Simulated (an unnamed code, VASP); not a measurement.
**Cross-check of Fe (Iron-alpha) between VASP and the unnamed code**

One calculation is typed for both programs; each brings its own data sets and cutoff. How far apart do they land?

Program: the unnamed code. Level of theory: plane waves, with VASP 6.6.1 beside it; relaxation of cell and atoms at r2SCAN. Results are calculated unless marked as measured.

## Step 1: The structure

The structure is cubic, space group Im-3m (No. 229). Conventional cell: a = 2.866 Å, b = 2.866 Å, c = 2.866 Å, α = 90.00°, β = 90.00°, γ = 90.00°. Nearest to Fe lie 8 Fe at 2.48 Å.

As a file:

```xyz
1
Lattice="-1.4332 1.4332 1.4332 1.4332 -1.4332 1.4332 1.4332 1.4332 -1.4332" Properties=species:S:1:pos:R:3 pbc="T T T"
Fe    0.0000    0.0000    0.0000
```

## Step 2: VASP: relaxation of cell and atoms, r2SCAN

The relaxed volume is the usual yardstick between codes: its relative difference is about their pressure difference at one cell divided by the bulk modulus.

Lines of VASP's logs that name or quote its potential files are left out.

INCAR reads:

```
SYSTEM = Fe
PREC = Accurate
ENCUT = 520
EDIFF = 1E-06
NELM = 100
ISMEAR = -1
SIGMA = 0.05
LREAL = .FALSE.
ALGO = Normal
METAGGA = R2SCAN
LASPH = .TRUE.
NBANDS = 12
ISPIN = 2
MAGMOM = 2.21
LMAXMIX = 4
LORBIT = 11
LWAVE = .FALSE.
LCHARG = .FALSE.
KPAR = 4
IBRION = 2
NSW = 60
ISIF = 3
EDIFFG = -0.01
```

POSCAR reads:

```
Fe
1.0
   -1.4332500000      1.4332500000      1.4332500000
    1.4332500000     -1.4332500000      1.4332500000
    1.4332500000      1.4332500000     -1.4332500000
Fe
1
Direct
    0.0000000000      0.0000000000      0.0000000000
```

KPOINTS reads:

```
Automatic mesh
0
Gamma
11 11 11
0 0 0
```

The projector-augmented-wave data sets are Fe (PBE family, release 64).

Run with:

```sh
> mpirun -np 4 vasp_std
```

Numbers of over 12 decimals in the logs are rounded to 6 here.

The log of the run:

```text
[banner, memory and clock lines left out]
running    4 mpi-ranks, on    1 nodes
 distrk:  each k-point on    1 cores,    4 groups
 distr:  one band on    1 cores,    1 groups

 POSCAR found type information on POSCAR Fe
 POSCAR found :  1 types and       1 ions
|                                                                             |
|               ----> ADVICE to this user running VASP <----                  |
|                                                                             |
|     You enforced a specific xc type in the INCAR file but a different       |
|     [... a line on the potential file left out ...]
|     I HOPE YOU KNOW WHAT YOU ARE DOING!                                     |
|                                                                             |

 LDA part: xc-table for (None), standard interpolation
 POSCAR, INCAR and KPOINTS ok, starting setup
 FFT: planning ... GRIDC
 FFT: planning ... GRID_SOFT
 FFT: planning ... GRID
 WAVECAR not read
 entering main loop
       N       E                     dE             d eps       ncg     rms          rms(c)
DAV:   1     0.158918487934E+02    0.15892E+02   -0.40741E+03  2832   0.847E+02
DAV:   2    -0.152053024260E+02   -0.31097E+02   -0.28569E+02  2780   0.139E+02
DAV:   3    -0.160942142884E+02   -0.88891E+00   -0.88089E+00  3112   0.271E+01
DAV:   4    -0.160983089520E+02   -0.40947E-02   -0.40941E-02  2992   0.165E+00
DAV:   5    -0.160983384995E+02   -0.29548E-04   -0.29547E-04  3120   0.144E-01    0.123E+01
DAV:   6    -0.143901672600E+02    0.17082E+01   -0.17186E+01  3184   0.563E+01    0.827E+00
DAV:   7    -0.143158499050E+02    0.74317E-01   -0.17885E+00  3192   0.152E+01    0.469E+00
DAV:   8    -0.143678749282E+02   -0.52025E-01   -0.11572E-01  3352   0.265E+00    0.238E+00
DAV:   9    -0.143563179741E+02    0.11557E-01   -0.12201E-01  3108   0.271E+00    0.102E+00
DAV:  10    -0.143587237148E+02   -0.24057E-02   -0.97512E-02  3028   0.281E+00    0.676E-01
DAV:  11    -0.143656266033E+02   -0.69029E-02   -0.12227E-02  2924   0.111E+00    0.110E-01
DAV:  12    -0.143656189797E+02    0.76236E-05   -0.64720E-05  3072   0.836E-02    0.718E-02
DAV:  13    -0.143656508372E+02   -0.31858E-04   -0.47355E-05  3204   0.540E-02    0.363E-02
DAV:  14    -0.143656654544E+02   -0.14617E-04   -0.41280E-05  3060   0.600E-02    0.874E-03
DAV:  15    -0.143656626571E+02    0.27973E-05   -0.12860E-06  1788   0.994E-03    0.207E-03
DAV:  16    -0.143656620453E+02    0.61174E-06   -0.20752E-07  1440   0.588E-03
   1 F= -.14365662E+02 E0= -.14362907E+02  d E =-.143657E+02  mag=     2.6091
 curvature:   0.00 expect dE= 0.000E+00 dE for cont linesearch  0.000E+00
 trial: gam= 0.00000 g(F)=  0.247E-61 g(S)=  0.169E-02 ort = 0.000E+00 (trialstep = 0.100E+01)
 search vector abs. value=  0.169E-02
 bond charge predicted
       N       E                     dE             d eps       ncg     rms          rms(c)
DAV:   1    -0.143825318449E+02   -0.16869E-01   -0.33857E-01  3056   0.868E+00    0.126E+00
DAV:   2    -0.143661481198E+02    0.16384E-01   -0.12765E-01  3088   0.444E+00    0.129E+00
DAV:   3    -0.143658831683E+02    0.26495E-03   -0.46153E-03  3084   0.838E-01    0.504E-01
DAV:   4    -0.143656832432E+02    0.19993E-03   -0.18364E-04  3156   0.180E-01    0.121E-01
DAV:   5    -0.143655147819E+02    0.16846E-03   -0.24453E-04  3184   0.114E-01    0.180E-02
DAV:   6    -0.143655209058E+02   -0.61239E-05   -0.12438E-05  2876   0.273E-02    0.103E-02
DAV:   7    -0.143655199687E+02    0.93715E-06   -0.35199E-06  2416   0.187E-02
   2 F= -.14365520E+02 E0= -.14362816E+02  d E =0.142077E-03  mag=     2.6088
 trial-energy change:    0.000142  1 .order    0.000091   -0.001692    0.001875
 step:   0.4532(harm=  0.4744)  dis= 0.00000  next Energy=   -14.366041 (dE=-0.379E-03)
 bond charge predicted
       N       E                     dE             d eps       ncg     rms          rms(c)
DAV:   1    -0.143712501451E+02   -0.57292E-02   -0.10238E-01  3056   0.482E+00    0.690E-01
DAV:   2    -0.143663101815E+02    0.49400E-02   -0.40682E-02  3096   0.248E+00    0.724E-01
DAV:   3    -0.143661831057E+02    0.12708E-03   -0.15720E-03  3080   0.501E-01    0.277E-01
DAV:   4    -0.143661097749E+02    0.73331E-04   -0.55250E-05  3128   0.108E-01    0.686E-02
DAV:   5    -0.143660616596E+02    0.48115E-04   -0.62774E-05  3020   0.641E-02    0.135E-02
DAV:   6    -0.143660635757E+02   -0.19161E-05   -0.21680E-06  2852   0.164E-02    0.618E-03
DAV:   7    -0.143660646710E+02   -0.10953E-05   -0.15487E-07  1400   0.509E-03    0.163E-03
DAV:   8    -0.143660649226E+02   -0.25160E-06   -0.60456E-08  1372   0.210E-03
   3 F= -.14366065E+02 E0= -.14363337E+02  d E =-.402877E-03  mag=     2.6090
 curvature:  -0.24 expect dE=-0.145E-07 dE for cont linesearch -0.145E-07
 trial: gam=-0.00599 g(F)=  0.136E-61 g(S)=  0.614E-07 ort = 0.102E-04 (trialstep = 0.891E+00)
 search vector abs. value=  0.102E-09
 reached required accuracy - stopping structural energy minimisation
```

OUTCAR, selected parts (step 2):

```text
ion  position               nearest neighbor table
   1  0.000  0.000  0.000-

  LATTYP: Found a body centered cubic cell.
 ALAT       =     2.8665000000

 Subroutine GETGRP returns: Found 48 space group operations
 (whereof 48 operations were pure point group operations)

The static configuration has the point symmetry O_h .

 Found     56 irreducible k-points:

   k-points           NKPTS =     56   k-points in BZ     NKDIM =     56   number of bands    NBANDS=     12

   dimension x,y,z NGX =    18 NGY =   18 NGZ =   18
   dimension x,y,z NGXF=    36 NGYF=   36 NGZF=   36

   ENCUT  =  520.0 eV  38.22 Ry    6.18 a.u.   4.62  4.62  4.62*2*pi/ulx,y,z

   NELECT =       8.0000    total number of electrons

 k-points in reciprocal lattice and weights: Automatic mesh
   0.00000000  0.00000000  0.00000000       0.001
   0.09090909  0.00000000  0.00000000       0.009
   0.18181818  0.00000000  0.00000000       0.009
   0.27272727  0.00000000  0.00000000       0.009
   0.36363636  0.00000000  0.00000000       0.009
   0.45454545  0.00000000  0.00000000       0.009
   0.09090909  0.09090909  0.00000000       0.018
   0.18181818  0.09090909  0.00000000       0.036
   0.27272727  0.09090909  0.00000000       0.036
[...]
-0.45454545 -0.45454545  0.36363636       0.006
  -0.45454545  0.45454545  0.45454545       0.005

 average (electrostatic) potential at core
       1 -48.5397

 E-fermi :   5.5307

 spin component 1
 k-point     1 :       0.0000    0.0000    0.0000
  band No.  band energies     occupation
    ...
      2       2.4926      1.00000
      3       2.4927      1.00000
      4       2.4927      1.00000
      5       3.6990      1.00000
      6       3.6990      1.00000
      7      31.2652      0.00000
      8      31.2653      0.00000
      9      31.2653      0.00000
     10      36.1448      0.00000
     11      36.1448      0.00000
    ...

 k-point     2 :       0.0909    0.0000    0.0000
  band No.  band energies     occupation
    ...
      2       2.4084      1.00000
      3       2.4887      1.00000
      4       2.6682      1.00000
      5       3.6208      1.00000
      6       3.7057      1.00000
      7      28.9802      0.00000
      8      30.6444      0.00000
      9      30.9034      0.00000
     10      34.8643      0.00000
     11      35.2404      0.00000
    ...

 k-point     3 :       0.1818    0.0000    0.0000
  band No.  band energies     occupation
    ...
      2       2.1864      1.00000
      3       2.4481      1.00000
      4       3.1580      1.00000
      5       3.5149      1.00000
      6       3.7288      1.00000
      7      24.7607      0.00000
      8      28.8115      0.00000
      9      30.2268      0.00000
     10      31.8074      0.00000
     11      33.8672      0.00000
    ...

 k-point     4 :       0.2727    0.0000    0.0000
  band No.  band energies     occupation
    ...
      2       1.9048      1.00000
      3       2.5930      1.00000
      4       3.5600      1.00000
      5       3.7702      1.00000
      6       3.8480      1.00000
      7      20.3008      0.00000
      8      26.8220      0.00000
      9      29.1582      0.00000
     10      29.6469      0.00000
     11      33.1551      0.00000
    ...

 k-point     5 :       0.3636    0.0000    0.0000
  band No.  band energies     occupation
    ...
      2       1.6545      1.00000
      3       3.5424      1.00000
      4       3.8200      1.00000
      5       3.9523      1.00000
      6       4.5425      1.00000
      7      16.1650      0.00000
      8      25.3113      0.00000
      9      27.1432      0.00000
     10      29.2647      0.00000
     11      32.9375      0.00000
    ...

 k-point     6 :       0.4545    0.0000    0.0000
  band No.  band energies     occupation
      1       0.1793      1.00000
      2       1.5093      1.00000
      3       3.7278      1.00000
      4       3.8553      1.00000
      5       4.9895      0.99998
      6       5.7256      0.01989
      7      13.0496      0.00000
      8      24.5087      0.00000
      9      26.0318      0.00000
     10      29.0796      0.00000
    ...

  Total       -0.0006515     -0.0006515     -0.0006515      0.0000000     -0.0000000      0.0000000
  in kB       -0.0892673     -0.0892673     -0.0892673      0.0000000     -0.0000000      0.0000000
  external PRESSURE =      -0.0892673 kB  Pullay stress =       0.0000000 kB

  energy-cutoff  :      520.00
  volume of cell :       11.69
      direct lattice vectors                 reciprocal lattice vectors
    -1.429861634  1.429861634  1.429861634     0.000000000  0.349684185  0.349684185
     1.429861634 -1.429861634  1.429861634     0.349684185  0.000000000  0.349684185
     1.429861634  1.429861634 -1.429861634     0.349684185  0.349684185  0.000000000

 POSITION                                       TOTAL-FORCE (eV/Angst)
 -----------------------------------------------------------------------------------
      0.00000      0.00000     -0.00000         0.000000     -0.000000      0.000000
 -----------------------------------------------------------------------------------
    total drift:                                0.000000     -0.000000      0.000000

  FREE ENERGIE OF THE ION-ELECTRON SYSTEM (eV)
  ---------------------------------------------------
  free  energy   TOTEN  =       -14.3660649226 eV

  energy  without entropy=      -14.3606090852  energy(sigma->0) =      -14.36333700

 reached required accuracy - stopping structural energy minimisation

 total charge
# of ion       s       p       d       tot
------------------------------------------
    1        0.480   0.552   6.181   7.213

 magnetization (x)
# of ion       s       p       d       tot
------------------------------------------
    1       -0.014  -0.121   2.815   2.679

[... 6 further parts left out ...]
```

CONTCAR:

```
Fe
   1.00000000000000
    -1.4298616343483697    1.4298616343483697    1.4298616343483697
     1.4298616343483697   -1.4298616343483697    1.4298616343483697
     1.4298616343483697    1.4298616343483697   -1.4298616343483697
  Fe
     1
Direct
     0.0000000000000000    0.0000000000000000    0.0000000000000000
```

The cell holds one magnetic atom, so no antiferromagnetic order fits into it. SCAN-type functionals tend to overstate the moments of itinerant magnets.

[end of part 1 of 2]

[Lines on the potential files, build, host, timing and source positions are cut from VASP's logs without a mark.]

[Logs are printed without paths, hosts, clocks, repeated set-up lines and the standing remarks that a program may print on its own settings, such as how far it seeks lower states.]

[Hosts, paths, dates, database ids (printed as entryN), source tags and the programs' standing remarks are cut or masked in the printed files.]
